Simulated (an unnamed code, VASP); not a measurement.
# WO3: VASP beside the unnamed code, part 2 of 2

Aim: how closely do two programs agree when they are given the same cell, functional and k mesh? The cell is taken from a series of runs on this material, whose earlier steps may have relaxed, scaled, displaced or heated it; both programs get it as it stands.

VASP 6.6.1 and the unnamed code.

So far: The structure; the unnamed code: single point, PBE0.

## Step 3: VASP: single point, PBE0

Level of this step: PBE0, no spin polarisation; plane waves and PAW (W, O) (VASP).

The same cell, functional and mesh now go to VASP, with its own data sets.

Lines of VASP's logs that name or quote its potential files are left out.

The run reads the wave functions of an earlier VASP run, which isn't shown here.

Input file INCAR:

```
SYSTEM = WO3
PREC = Accurate
ENCUT = 520
EDIFF = 1E-06
NELM = 100
ISMEAR = 0
SIGMA = 0.01
LREAL = .FALSE.
ALGO = Normal
LHFCALC = .TRUE.
AEXX = 0.25
GGA = PE
LASPH = .TRUE.
NBANDS = 48
PRECFOCK = Fast
LORBIT = 11
LWAVE = .FALSE.
LCHARG = .FALSE.
KPAR = 4
NCORE = 4
ISIF = 2
```

Input file POSCAR:

```
WO3
1.0
    7.2980000000      0.0000000000      0.0000000000
   -3.6490000000      6.3202533968      0.0000000000
    0.0000000000      0.0000000000      3.8990000000
W O
3 9
Direct
    0.5000000000      0.0000000000      0.0000000000
    0.5000000000      0.5000000000      0.0000000000
    0.0000000000      0.5000000000      0.0000000000
    0.5000000000      0.0000000000      0.5000000000
    0.5000000000      0.5000000000      0.5000000000
    0.0000000000      0.5000000000      0.5000000000
    0.2120000000      0.4240000000      0.0000000000
    0.7880000000      0.2120000000      0.0000000000
    0.5760000000      0.7880000000      0.0000000000
    0.7880000000      0.5760000000      0.0000000000
    0.2120000000      0.7880000000      0.0000000000
    0.4240000000      0.2120000000      0.0000000000
```

Input file KPOINTS:

```
Automatic mesh
0
Gamma
3 3 4
0 0 0
```

The projector-augmented-wave data sets are W and O (PBE family, release 64).

The run is started by

```sh
$ mpirun -np 16 vasp_std
```

Numbers of over 12 decimals in the logs are rounded to 6 here.

Output:

```text
[banner, memory and clock lines left out]
running   16 mpi-ranks, on    1 nodes
 distrk:  each k-point on    4 cores,    4 groups
 distr:  one band on    4 cores,    1 groups

 POSCAR found type information on POSCAR W O
 POSCAR found :  2 types and      12 ions
 LDA part: xc-table for (Slater+PW92), standard interpolation
 found WAVECAR, reading the header
 POSCAR, INCAR and KPOINTS ok, starting setup
 FFT: planning ... GRIDC
 FFT: planning ... GRID_SOFT
 FFT: planning ... GRID
 reading WAVECAR
 the WAVECAR file was read successfully
 initial charge from wavefunction
 entering main loop
       N       E                     dE             d eps       ncg     rms          rms(c)
DAV:   1    -0.140738008987E+03   -0.14074E+03   -0.39977E+00   936   0.170E+01    0.229E+01
DAV:   2    -0.140532619928E+03    0.20539E+00   -0.36401E-01   968   0.330E+00    0.116E+01
DAV:   3    -0.140522641627E+03    0.99783E-02   -0.12201E-01  1112   0.181E+00    0.579E+00
DAV:   4    -0.140516838690E+03    0.58029E-02   -0.29914E-02  1000   0.912E-01    0.392E+00
DAV:   5    -0.140516095777E+03    0.74291E-03   -0.14523E-02   976   0.577E-01    0.252E+00
DAV:   6    -0.140516280620E+03   -0.18484E-03   -0.50688E-04  1016   0.143E-01    0.134E+00
DAV:   7    -0.140516200682E+03    0.79938E-04   -0.28900E-04  1096   0.954E-02    0.728E-01
DAV:   8    -0.140516225043E+03   -0.24361E-04   -0.27346E-05  1000   0.291E-02    0.450E-01
DAV:   9    -0.140516221702E+03    0.33408E-05   -0.19940E-05  1040   0.256E-02    0.286E-01
DAV:  10    -0.140516225248E+03   -0.35454E-05   -0.18569E-06   632   0.809E-03    0.173E-01
DAV:  11    -0.140516226303E+03   -0.10552E-05   -0.63097E-07   584   0.572E-03    0.965E-02
DAV:  12    -0.140516227262E+03   -0.95929E-06   -0.37499E-07   576   0.298E-03
   1 F= -.14051623E+03 E0= -.14051623E+03  d E =-.801778E-14
```

Parts of OUTCAR (step 3):

```text
ion  position               nearest neighbor table
   1  0.500  0.000  0.000-   8 1.89  11 1.89   9 1.89  12 1.89   4 1.95   4 1.95
   2  0.500  0.500  0.000-   9 1.89  12 1.89  10 1.89   7 1.89   5 1.95   5 1.95
   3  0.000  0.500  0.000-   8 1.89  11 1.89  10 1.89   7 1.89   6 1.95   6 1.95
   4  0.500  0.000  0.500-   1 1.95   1 1.95
   5  0.500  0.500  0.500-   2 1.95   2 1.95
   6  0.000  0.500  0.500-   3 1.95   3 1.95
   7  0.212  0.424  0.000-   2 1.89   3 1.89
   8  0.788  0.212  0.000-   3 1.89   1 1.89
   9  0.576  0.788  0.000-   2 1.89   1 1.89
  10  0.788  0.576  0.000-   2 1.89   3 1.89
  11  0.212  0.788  0.000-   3 1.89   1 1.89
  12  0.424  0.212  0.000-   2 1.89   1 1.89

  LATTYP: Found a hexagonal cell.
 ALAT       =     7.2980000000
 C/A-ratio  =     0.5342559605

 Subroutine GETGRP returns: Found 24 space group operations
 (whereof 24 operations were pure point group operations)

The static configuration has the point symmetry D_6h.

 Found      9 irreducible k-points:

   k-points           NKPTS =      9   k-points in BZ     NKDIM =     36   number of bands    NBANDS=     48

   dimension x,y,z NGX =    54 NGY =   54 NGZ =   30
   dimension x,y,z NGXF=   108 NGYF=  108 NGZF=   60

   ENCUT  =  520.0 eV  38.22 Ry    6.18 a.u.  13.57 13.57  7.25*2*pi/ulx,y,z

   NELECT =      72.0000    total number of electrons

 k-points in reciprocal lattice and weights: Automatic mesh
   0.00000000  0.00000000  0.00000000       0.028
   0.33333333  0.00000000  0.00000000       0.167
   0.33333333  0.33333333  0.00000000       0.056
   0.00000000  0.00000000  0.25000000       0.056
   0.33333333  0.00000000  0.25000000       0.333
   0.33333333  0.33333333  0.25000000       0.111
   0.00000000  0.00000000  0.50000000       0.028
   0.33333333  0.00000000  0.50000000       0.167
   0.33333333  0.33333333  0.50000000       0.056

  exchange ACFDT corr.  =         0.00000000  see jH, gK, PRB 81, 115126

 average (electrostatic) potential at core
       1 -43.0768       2 -43.0768       3 -43.0768       4 -67.5596       5 -67.5596
       6 -67.5596       7 -68.0668       8 -68.0668       9 -68.0668      10 -68.0668
      11 -68.0668      12 -68.0668

 E-fermi :  -1.4881

 k-point     1 :       0.0000    0.0000    0.0000
  band No.  band energies     occupation
    ...
     32      -2.7739      2.00000
     33      -2.5537      2.00000
     34      -2.4389      2.00000
     35      -2.3916      2.00000
     36      -2.3916      2.00000
     37       0.6301      0.00000
     38       0.7615      0.00000
     39       0.7615      0.00000
     40       2.6283      0.00000
     41       2.6283      0.00000
    ...

 k-point     2 :       0.3333    0.0000    0.0000
  band No.  band energies     occupation
    ...
     32      -2.8487      2.00000
     33      -2.6675      2.00000
     34      -2.5263      2.00000
     35      -2.4895      2.00000
     36      -2.4039      2.00000
     37       0.7158      0.00000
     38       1.9515      0.00000
     39       1.9816      0.00000
     40       2.9035      0.00000
     41       3.4534      0.00000
    ...

 k-point     3 :       0.3333    0.3333    0.0000
  band No.  band energies     occupation
    ...
     32      -2.8566      2.00000
     33      -2.8566      2.00000
     34      -2.6500      2.00000
     35      -2.6500      2.00000
     36      -2.2387      2.00000
     37       1.8928      0.00000
     38       1.8928      0.00000
     39       2.1150      0.00000
     40       2.7260      0.00000
     41       3.7426      0.00000
    ...

  Total        3.0507676      3.0507676    -18.2257723      0.0000000     -0.0000000      0.0000000
  in kB       27.1786654     27.1786654   -162.3696814      0.0000000     -0.0000000      0.0000000
  external PRESSURE =     -36.0041169 kB  Pullay stress =       0.0000000 kB

  energy-cutoff  :      520.00
  volume of cell :      179.84
      direct lattice vectors                 reciprocal lattice vectors
     7.298000000  0.000000000  0.000000000     0.137023842  0.079110752  0.000000000
    -3.649000000  6.320253397  0.000000000     0.000000000  0.158221504  0.000000000
     0.000000000  0.000000000  3.899000000     0.000000000  0.000000000  0.256476019

 POSITION                                       TOTAL-FORCE (eV/Angst)
 -----------------------------------------------------------------------------------
      3.64900      0.00000      0.00000        -0.000000     -0.000000      0.000000
      1.82450      3.16013      0.00000        -0.000000     -0.000000      0.000000
     -1.82450      3.16013      0.00000        -0.000000     -0.000000      0.000000
      3.64900      0.00000      1.94950        -0.000000     -0.000000      0.000000
      1.82450      3.16013      1.94950        -0.000000     -0.000000      0.000000
     -1.82450      3.16013      1.94950        -0.000000     -0.000000      0.000000
      0.00000      2.67979      0.00000        -0.000000      0.214081     -0.000000
      4.97724      1.33989      0.00000        -0.185400      0.107040     -0.000000
      1.32824      4.98036      0.00000        -0.185400     -0.107040     -0.000000
      3.64900      3.64047      0.00000        -0.000000     -0.214081      0.000000
     -1.32824      4.98036      0.00000         0.185400     -0.107040      0.000000
      2.32076      1.33989      0.00000         0.185400      0.107040     -0.000000
 -----------------------------------------------------------------------------------
    total drift:                               -0.000000     -0.000000     -0.000001

  FREE ENERGIE OF THE ION-ELECTRON SYSTEM (eV)
  ---------------------------------------------------
  free  energy   TOTEN  =      -140.5162272623 eV

  energy  without entropy=     -140.5162272623  energy(sigma->0) =     -140.51622726

 total charge
# of ion       s       p       d       tot
------------------------------------------
    1        0.846   1.181   4.161   6.187
    2        0.846   1.181   4.161   6.187
    3        0.846   1.181   4.161   6.187
    4        1.569   3.504   0.000   5.072
    5        1.569   3.504   0.000   5.072
    6        1.569   3.504   0.000   5.072
    7        1.580   3.538   0.000   5.118
    8        1.580   3.538   0.000   5.118
    9        1.580   3.538   0.000   5.118
   10        1.580   3.538   0.000   5.118
   11        1.580   3.538   0.000   5.118
   12        1.580   3.538   0.000   5.118
--------------------------------------------------
tot         16.725  35.283  12.482  64.489

[... 3 further parts left out ...]
```

The run ends at a pressure of -3.60 GPa, with forces up to 0.21 eV/Å.

## Step 4: Side by side

Known differences besides the potentials themselves: exact exchange at q = 0 is treated differently, which shows on coarse meshes; VASP keeps PBE cores, the unnamed code makes them for the functional; fixed occupations in the unnamed code, narrow Gaussian smearing in VASP; the data sets hold 96 valence electrons in the unnamed code (on its default PAW (the set named soft_2) files) and 72 in VASP; the cutoff is 420 eV in the unnamed code and 520 eV in VASP; VASP takes a coarser grid for exact exchange (PRECFOCK = Fast). Total energies have different zeros and are not compared.

Compared:

```tsv
quantity	unnamed code	VASP	difference
gap on the k mesh (eV)	2.377	2.168	+0.210
```

A gap on the mesh is an upper bound, since the band edges may lie between its points; neither run holds spin-orbit coupling, which can move the band edges of a compound of W.

## Step 5: What came out

- difference in gap on the k mesh (single point, PBE0): 0.21 eV

The difference in gap on the k mesh is 0.21 eV (single point, PBE0), beyond the 0.08 eV picked in this series as the mark of a large difference. The data sets hold unlike numbers of valence electrons (96 in the unnamed code and 72 in VASP), so part of the differences may come from the potentials. What causes the difference of the single point, PBE0 pair stays open here. How closely two codes agree says nothing of how well the functional describes the real material.

[Lines on the potential files, build, host, timing and source positions are cut from VASP's logs without a mark.]

[Logs are printed without paths, hosts, clocks, repeated set-up lines and the standing remarks that a program may print on its own settings, such as how far it seeks lower states.]

[Hosts, paths, dates, database ids (printed as entryN), source tags and the programs' standing remarks are cut or masked in the printed files.]

[VASP runs that did not converge can be left out without a line of their own.]
